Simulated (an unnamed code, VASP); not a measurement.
# CuF2 (CuF2 monolayer) in two plane-wave programs, part 2 of 2

Wanted: the spread between two codes on one cell, functional and k mesh. The cell is taken from a series of runs on this material, whose earlier steps may have relaxed, scaled, displaced or heated it; both programs get it as it stands.

VASP 6.6.1 and the unnamed code.

So far: Starting point; the unnamed code: single point, r2SCAN, DFT+U.

### 3. VASP: single point, r2SCAN, DFT+U

Level of this step: r2SCAN, DFT+U (Cu d 3.9 eV), spin-polarised from a ferrimagnetic start; plane waves and PAW (Cu, F) (VASP).

The same cell, functional, mesh and smearing now go to VASP, with its own data sets.

Lines of VASP's logs that name or quote its potential files are left out.

Contents of INCAR:

```
SYSTEM = CuF2
PREC = Accurate
ENCUT = 580
EDIFF = 1E-06
NELM = 200
ISMEAR = -1
SIGMA = 0.03
LREAL = .FALSE.
ALGO = Normal
METAGGA = R2SCAN
LASPH = .TRUE.
NBANDS = 52
ISPIN = 2
MAGMOM = 0.8 0.8 -0.78 0 0.08 0 0.07 0 0
LDAU = .TRUE.
LDAUTYPE = 2
LDAUL = 2 -1
LDAUU = 3.9 0
LDAUJ = 0 0
LDAUPRINT = 1
LMAXMIX = 4
LORBIT = 11
LWAVE = .FALSE.
LCHARG = .FALSE.
ISIF = 2
GGA_COMPAT = .FALSE.
LMIXTAU = .TRUE.
```

Contents of POSCAR:

```
CuF2
1.0
    3.8447819400      3.7327980000      0.0000000000
    0.0000000000     11.1983940000      0.0000000000
    0.0000000000      0.0000000000     15.0000000000
Cu F
3 6
Direct
    0.0000000000      0.0000000000      0.5000000000
    0.0000000000      0.3333333330      0.5000000000
    0.0000000000      0.6666666670      0.5000000000
    0.5000000000      0.8333333330      0.5000000000
    0.5000000000      0.1666666670      0.5000000000
    0.5000000000      0.5000000000      0.5000000000
    0.0000000000      0.1666666670      0.5000000000
    0.0000000000      0.5000000000      0.5000000000
    0.0000000000      0.8333333330      0.5000000000
```

Contents of KPOINTS:

```
Automatic mesh
0
Gamma
7 7 1
0 0 0
```

PAW data sets: Cu and F (PBE family, release 64).

Run with:

```bash
$ export OMP_NUM_THREADS=3
$ mpirun -np 1 vasp_std
```

Numbers of over 12 decimals in the logs are rounded to 6 here.

What it wrote:

```text
[banner, memory and clock lines left out]
running    1 mpi-ranks, on    1 nodes
 distrk:  each k-point on    1 cores,    1 groups
 distr:  one band on    1 cores,    1 groups
 Offloading initialized ...    1 GPUs detected
 POSCAR found type information on POSCAR CuF
 POSCAR found :  2 types and       9 ions
|                                                                             |
|               ----> ADVICE to this user running VASP <----                  |
|                                                                             |
|     You enforced a specific xc type in the INCAR file but a different       |
|     [... a line on the potential file left out ...]
|     I HOPE YOU KNOW WHAT YOU ARE DOING!                                     |
|                                                                             |

 LDA part: xc-table for (None), standard interpolation
 POSCAR, INCAR and KPOINTS ok, starting setup
 FFT: planning ... GRIDC
 FFT: planning ... GRID_SOFT
 FFT: planning ... GRID
 WAVECAR not read
 entering main loop
       N       E                     dE             d eps       ncg     rms          rms(c)
DAV:   1     0.834287774543E+03    0.83429E+03   -0.29626E+04  5200   0.127E+03
DAV:   2     0.105001754489E+03   -0.72929E+03   -0.64593E+03  6256   0.322E+02
DAV:   3    -0.776598870706E+02   -0.18266E+03   -0.17938E+03  7300   0.190E+02
DAV:   4    -0.883429838825E+02   -0.10683E+02   -0.10661E+02  7280   0.627E+01
DAV:   5    -0.884829690484E+02   -0.13999E+00   -0.13990E+00  7356   0.796E+00    0.184E+01
DAV:   6    -0.628100245146E+02    0.25673E+02   -0.65388E+01  8692   0.119E+02    0.746E+00
DAV:   7    -0.630129297328E+02   -0.20291E+00   -0.10405E+01  8152   0.363E+01    0.477E+00
DAV:   8    -0.632276507674E+02   -0.21472E+00   -0.11475E+00  7244   0.217E+01    0.272E+00
DAV:   9    -0.632837361104E+02   -0.56085E-01   -0.23679E-01  7700   0.132E+01    0.118E+00
DAV:  10    -0.633235986342E+02   -0.39863E-01   -0.12598E-01  7648   0.619E+00    0.401E-01
DAV:  11    -0.633309148727E+02   -0.73162E-02   -0.23337E-02  6536   0.138E+00    0.231E-01
DAV:  12    -0.633340499671E+02   -0.31351E-02   -0.40878E-03  7240   0.899E-01    0.112E-01
DAV:  13    -0.633380198439E+02   -0.39699E-02   -0.25367E-03  7112   0.912E-01    0.107E-01
DAV:  14    -0.633399947505E+02   -0.19749E-02   -0.96218E-04  7336   0.435E-01    0.547E-02
[...]
DAV:  19    -0.633453458896E+02   -0.93927E-03   -0.81737E-05  6748   0.731E-02    0.551E-03
DAV:  20    -0.633456286037E+02   -0.28271E-03   -0.24463E-05  6192   0.470E-02    0.510E-03
DAV:  21    -0.633457278219E+02   -0.99218E-04   -0.69124E-06  6148   0.279E-02    0.228E-03
DAV:  22    -0.633457905526E+02   -0.62731E-04   -0.56594E-06  5232   0.182E-02    0.308E-03
DAV:  23    -0.633458019714E+02   -0.11419E-04   -0.10776E-06  4592   0.131E-02    0.156E-03
DAV:  24    -0.633458119841E+02   -0.10013E-04   -0.20927E-06  4620   0.142E-02    0.139E-03
DAV:  25    -0.633458132202E+02   -0.12361E-05   -0.49670E-07  4180   0.731E-03    0.798E-04
DAV:  26    -0.633458137078E+02   -0.48756E-06   -0.40043E-07  3820   0.639E-03
   1 F= -.63345814E+02 E0= -.63345814E+02  d E =-.550483E-11  mag=     1.0000
```

Parts of OUTCAR (step 3):

```text
ion  position               nearest neighbor table
   1  0.000  0.000  0.500-   7 1.87   9 1.87   4 1.92   5 1.92
   2  0.000  0.333  0.500-   7 1.87   8 1.87   5 1.92   6 1.92
   3  0.000  0.667  0.500-   9 1.87   8 1.87   6 1.92   4 1.92
   4  0.500  0.833  0.500-   3 1.92   1 1.92
   5  0.500  0.167  0.500-   1 1.92   2 1.92
   6  0.500  0.500  0.500-   2 1.92   3 1.92
   7  0.000  0.167  0.500-   2 1.87   1 1.87
   8  0.000  0.500  0.500-   2 1.87   3 1.87
   9  0.000  0.833  0.500-   3 1.87   1 1.87

  LATTYP: Found a simple monoclinic cell.
 ALAT       =     5.3587432365
 B/A-ratio  =     2.7991637849
 C/A-ratio  =     1.5670592539
 COS(beta)  =    -0.2907833281

 Subroutine GETGRP returns: Found  4 space group operations
 (whereof  4 operations were pure point group operations)

The static configuration has the point symmetry C_2h.

 Found     25 irreducible k-points:

   k-points           NKPTS =     25   k-points in BZ     NKDIM =     25   number of bands    NBANDS=     52

   dimension x,y,z NGX =    42 NGY =   90 NGZ =  120
   dimension x,y,z NGXF=    84 NGYF=  180 NGZF=  240

   ENCUT  =  580.0 eV  42.63 Ry    6.53 a.u.  10.52 21.99 29.46*2*pi/ulx,y,z

   NELECT =      75.0000    total number of electrons

 k-points in reciprocal lattice and weights: Automatic mesh
   0.00000000  0.00000000  0.00000000       0.020
   0.14285714  0.00000000  0.00000000       0.041
   0.28571429  0.00000000  0.00000000       0.041
   0.42857143  0.00000000  0.00000000       0.041
   0.00000000  0.14285714  0.00000000       0.041
   0.14285714  0.14285714  0.00000000       0.041
   0.28571429  0.14285714  0.00000000       0.041
   0.42857143  0.14285714  0.00000000       0.041
  -0.42857143  0.14285714  0.00000000       0.041
[...]
-0.28571429  0.42857143  0.00000000       0.041
  -0.14285714  0.42857143  0.00000000       0.041

atom =   1  type =  1  l = 2

 onsite density matrix

spin component  1

  0.9872  0.0000 -0.0000  0.0000  0.0000
  0.0000  0.9812  0.0000 -0.0000  0.0000
 -0.0000  0.0000  0.9684  0.0000  0.0011
  0.0000 -0.0000  0.0000  0.9796  0.0000
  0.0000  0.0000  0.0011  0.0000  1.0260

spin component  2

  0.9870  0.0000 -0.0000  0.0000  0.0000
  0.0000  0.9799  0.0000  0.0000  0.0000
 -0.0000  0.0000  0.9604  0.0000 -0.0148
  0.0000  0.0000  0.0000  0.9782  0.0000
  0.0000  0.0000 -0.0148  0.0000  0.2035

 occupancies and eigenvectors

  o =  0.2032  v = -0.0000 -0.0000 -0.0000 -0.0000 -0.0000 -0.0001  0.0000  0.0196 -0.0000  0.9998      0.0000  0.0000  0.0000  0.0000  0.0000 -0.0000 -0.0000 -0.0000  0.0000 -0.0000
  o =  0.9607  v =  0.0000  0.0000  0.0000  0.0000  0.0000 -0.0001 -0.0000 -0.9998  0.0000  0.0196      0.0000  0.0000  0.0000  0.0000  0.0000  0.0000  0.0000  0.0000  0.0000  0.0000
  o =  0.9684  v = -0.0000  0.0000 -0.9998  0.0000  0.0188  0.0000  0.0000  0.0000  0.0000  0.0000      0.0000  0.0000  0.0000  0.0000  0.0000  0.0000  0.0000  0.0000  0.0000  0.0000
  o =  0.9782  v = -0.0000 -0.0000 -0.0000 -0.0000 -0.0000 -0.0000  0.0005 -0.0000 -1.0000 -0.0000      0.0000  0.0000  0.0000  0.0000  0.0000  0.0000 -0.0000  0.0000  0.0000  0.0000
  o =  0.9796  v =  0.0000  0.0001  0.0000  1.0000 -0.0000  0.0000  0.0000  0.0000  0.0000  0.0000      0.0000 -0.0000 -0.0000  0.0000  0.0000  0.0000  0.0000  0.0000  0.0000  0.0000
  o =  0.9799  v =  0.0000  0.0000  0.0000  0.0000  0.0000  0.0000  1.0000 -0.0000  0.0005  0.0000      0.0000  0.0000  0.0000  0.0000  0.0000  0.0000  0.0000  0.0000  0.0000  0.0000
  o =  0.9812  v = -0.0000 -1.0000 -0.0000  0.0001  0.0000 -0.0000 -0.0000 -0.0000 -0.0000 -0.0000      0.0000  0.0000  0.0000 -0.0000  0.0000  0.0000  0.0000  0.0000  0.0000  0.0000
  o =  0.9870  v =  0.0000  0.0000  0.0000  0.0000  0.0000 -1.0000  0.0000  0.0001  0.0000 -0.0001      0.0000  0.0000  0.0000  0.0000  0.0000  0.0000  0.0000  0.0000  0.0000  0.0000
  o =  0.9872  v = -1.0000 -0.0000  0.0000 -0.0000  0.0002 -0.0000 -0.0000 -0.0000 -0.0000 -0.0000      0.0000  0.0000 -0.0000  0.0000 -0.0000  0.0000  0.0000  0.0000  0.0000  0.0000
  o =  1.0260  v = -0.0002  0.0000 -0.0188  0.0000 -0.9998  0.0000  0.0000  0.0000  0.0000  0.0000      0.0000  0.0000  0.0000  0.0000  0.0000  0.0000  0.0000  0.0000  0.0000  0.0000

atom =   2  type =  1  l = 2

 onsite density matrix

spin component  1

[...]
o =  0.9795  v = -0.0000 -0.0000 -0.0000 -0.0000 -0.0000 -0.0000  0.0004  0.0000  1.0000  0.0000      0.0000  0.0000  0.0000  0.0000  0.0000  0.0000  0.0000  0.0000 -0.0000  0.0000
  o =  0.9797  v = -0.0000  1.0000 -0.0000 -0.0005  0.0000  0.0000  0.0000  0.0000  0.0000  0.0000      0.0000  0.0000  0.0000  0.0000  0.0000  0.0000  0.0000  0.0000  0.0000  0.0000
  o =  0.9811  v =  0.0000  0.0000  0.0000  0.0000  0.0000  0.0000  1.0000  0.0000 -0.0004  0.0000      0.0000  0.0000  0.0000  0.0000  0.0000  0.0000  0.0000  0.0000  0.0000  0.0000
  o =  0.9868  v = -1.0000 -0.0000  0.0000  0.0000 -0.0004  0.0000  0.0000  0.0000  0.0000  0.0000      0.0000  0.0000  0.0000  0.0000  0.0000  0.0000  0.0000  0.0000  0.0000  0.0000
  o =  0.9871  v = -0.0000 -0.0000 -0.0000 -0.0000 -0.0000 -1.0000  0.0000 -0.0002 -0.0000 -0.0002      0.0000  0.0000  0.0000  0.0000  0.0000  0.0000 -0.0000  0.0000  0.0000  0.0000
  o =  1.0217  v =  0.0000  0.0000  0.0000  0.0000  0.0000 -0.0002 -0.0000  0.0190  0.0000  0.9998      0.0000  0.0000  0.0000  0.0000  0.0000  0.0000  0.0000  0.0000  0.0000  0.0000

 average (electrostatic) potential at core
       1 -81.8088       2 -81.8088       3 -81.7446       4 -87.2699       5 -87.1909
       6 -87.2699       7 -87.5553       8 -87.6295       9 -87.6295

 E-fermi :  -5.9132

 spin component 1
 k-point     1 :       0.0000    0.0000    0.0000
  band No.  band energies     occupation
    ...
     34      -7.4393      1.00000
     35      -7.2824      1.00000
     36      -7.2733      1.00000
     37      -7.1974      1.00000
     38      -6.5790      1.00000
     39      -2.7217      0.00000
     40      -0.9239      0.00000
     41       0.9660      0.00000
     42       1.3580      0.00000
     43       1.9041      0.00000
    ...

 k-point     2 :       0.1429    0.0000    0.0000
  band No.  band energies     occupation
    ...
     34      -7.4372      1.00000
     35      -7.4118      1.00000
     36      -7.2169      1.00000
     37      -7.0646      1.00000
     38      -6.7906      1.00000
     39      -2.7741      0.00000
     40      -0.5936      0.00000
     41       1.1292      0.00000
     42       1.1572      0.00000
     43       1.5727      0.00000
    ...

 k-point     3 :       0.2857    0.0000    0.0000
  band No.  band energies     occupation
    ...
     34      -7.4212      1.00000
     35      -7.3266      1.00000
     36      -7.2756      1.00000
     37      -7.2493      1.00000
     38      -7.0099      1.00000
     39      -2.9265      0.00000
     40       0.2842      0.00000
     41       0.8001      0.00000
     42       1.5969      0.00000
     43       1.8728      0.00000
    ...

 k-point     4 :       0.4286    0.0000    0.0000
  band No.  band energies     occupation
    ...
     34      -7.4026      1.00000
     35      -7.3859      1.00000
     36      -7.2539      1.00000
     37      -7.2334      1.00000
     38      -7.1354      1.00000
     39      -3.0844      0.00000
     40       0.8674      0.00000
     41       1.3547      0.00000
     42       1.3767      0.00000
     43       1.9144      0.00000
    ...

 k-point     5 :       0.0000    0.1429    0.0000
  band No.  band energies     occupation
    ...
     34      -7.4254      1.00000
     35      -7.3777      1.00000
     36      -7.2663      1.00000
     37      -7.0952      1.00000
     38      -6.6155      1.00000
     39      -2.7084      0.00000
     40      -0.8455      0.00000
     41       1.0037      0.00000
     42       1.2925      0.00000
     43       1.4077      0.00000
    ...

 k-point     6 :       0.1429    0.1429    0.0000
  band No.  band energies     occupation
    ...
     34      -7.3779      1.00000
     35      -7.3301      1.00000
     36      -7.2399      1.00000
     37      -7.1534      1.00000
     38      -6.7368      1.00000
     39      -2.7964      0.00000
     40      -0.7358      0.00000
     41       1.0581      0.00000
     42       1.4787      0.00000
     43       1.7416      0.00000
    ...

  Total       -8.2225235     -2.4043252     -0.2604817     -0.0152353      0.0000000      0.0000000
  in kB      -20.3984417     -5.9646516     -0.6462032     -0.0377957      0.0000000      0.0000000
  external PRESSURE =      -9.0030988 kB  Pullay stress =       0.0000000 kB

  energy-cutoff  :      580.00
  volume of cell :      645.83
      direct lattice vectors                 reciprocal lattice vectors
     3.844781940  3.732798000  0.000000000     0.260092774  0.000000000  0.000000000
     0.000000000 11.198394000  0.000000000    -0.086697591  0.089298519  0.000000000
     0.000000000  0.000000000 15.000000000     0.000000000  0.000000000  0.066666667

 POSITION                                       TOTAL-FORCE (eV/Angst)
 -----------------------------------------------------------------------------------
      0.00000      0.00000      7.50000         0.043495     -0.050513      0.000000
      0.00000      3.73280      7.50000        -0.043495      0.050513      0.000000
      0.00000      7.46560      7.50000         0.000000     -0.000000      0.000000
      1.92239     11.19839      7.50000         0.002128     -0.006446      0.000000
      1.92239      3.73280      7.50000         0.000000     -0.000000      0.000000
      1.92239      7.46560      7.50000        -0.002128      0.006446      0.000000
      0.00000      1.86640      7.50000         0.000000     -0.000000      0.000000
      0.00000      5.59920      7.50000        -0.005983      0.000174      0.000000
      0.00000      9.33199      7.50000         0.005983     -0.000174      0.000000
 -----------------------------------------------------------------------------------
    total drift:                                0.000000     -0.000019      0.000000

  FREE ENERGIE OF THE ION-ELECTRON SYSTEM (eV)
  ---------------------------------------------------
  free  energy   TOTEN  =       -63.3458137078 eV

  energy  without entropy=      -63.3458137078  energy(sigma->0) =      -63.34581371

 total charge
# of ion       s       p       d       tot
------------------------------------------
    1        0.303   0.336   9.033   9.673
    2        0.303   0.336   9.033   9.673
    3        0.302   0.335   9.043   9.680
    4        1.730   4.384   0.000   6.113
    5        1.729   4.389   0.000   6.117
    6        1.730   4.384   0.000   6.113
    7        1.729   4.406   0.000   6.136
    8        1.730   4.402   0.000   6.132
    9        1.730   4.402   0.000   6.132
--------------------------------------------------
tot         11.286  27.374  27.110  65.770

 magnetization (x)
# of ion       s       p       d       tot
------------------------------------------
    1       -0.002   0.001   0.834   0.833
    2       -0.002   0.001   0.834   0.833
    3        0.011   0.007  -0.814  -0.796
    4        0.000   0.002   0.000   0.002
    5        0.005   0.064   0.000   0.069
    6        0.000   0.002   0.000   0.002
    7        0.005   0.057   0.000   0.062
    8        0.000   0.002   0.000   0.002
    9        0.000   0.002   0.000   0.002
--------------------------------------------------
tot          0.018   0.136   0.853   1.007

[... 6 further parts left out ...]
```

The magnetic state follows from one typed start and may not be the lowest. The gap is read on the k-mesh alone, so it is an upper bound where the band edges lie off the mesh.

### 4. Comparison

Known differences besides the potentials themselves: VASP starts from the moments at which the unnamed code ended; U acts on the PAW sphere in VASP and on atomic orbitals in the unnamed code, so only states and trends compare; VASP keeps PBE cores, the unnamed code makes them for the functional; the data sets hold 99 valence electrons in the unnamed code (on its default PAW (the set named soft_2) files) and 75 in VASP; the cutoff is 500 eV in the unnamed code and 580 eV in VASP; site moments are counted in spheres of each program's own size. Total energies have different zeros and are not compared.

Compared:

| quantity | unnamed code | VASP | difference |
| --- | --- | --- | --- |
| gap on the k mesh (eV) | 2.798 | 3.146 | -0.348 |
| total moment (μB) | 1.00 | 1.00 | 0.00 |
| moment on Cu1 (μB) | 0.80 | 0.83 | -0.03 |
| moment on Cu2 (μB) | 0.80 | 0.83 | -0.03 |
| moment on Cu3 (μB) | -0.78 | -0.80 | +0.02 |
| moment on F5 (μB) | 0.08 | 0.07 | +0.01 |
| moment on F7 (μB) | 0.07 | 0.06 | +0.01 |

A gap on the mesh is an upper bound, since the band edges may lie between its points. Where the cell holds vacuum, a pressure given here is an average over it and none of the material.

### 5. Results

```
difference in gap on the k mesh (single point, r2SCAN, DFT+U) : -0.35 eV
```

What this shows: The difference in gap on the k mesh is -0.35 eV (single point, r2SCAN, DFT+U). The data sets hold unlike numbers of valence electrons (99 in the unnamed code and 75 in VASP), so part of the differences may come from the potentials. What causes the difference of the single point, r2SCAN, DFT+U pair stays open here. How closely two codes agree says nothing of how well the functional describes the real material.

[Lines on the potential files, build, host, timing and source positions are cut from VASP's logs without a mark.]

[Logs are printed without paths, hosts, clocks, repeated set-up lines and the standing remarks that a program may print on its own settings, such as how far it seeks lower states.]

[Hosts, paths, dates, database ids (printed as entryN), source tags and the programs' standing remarks are cut or masked in the printed files.]

[VASP runs that did not converge can be left out without a line of their own.]
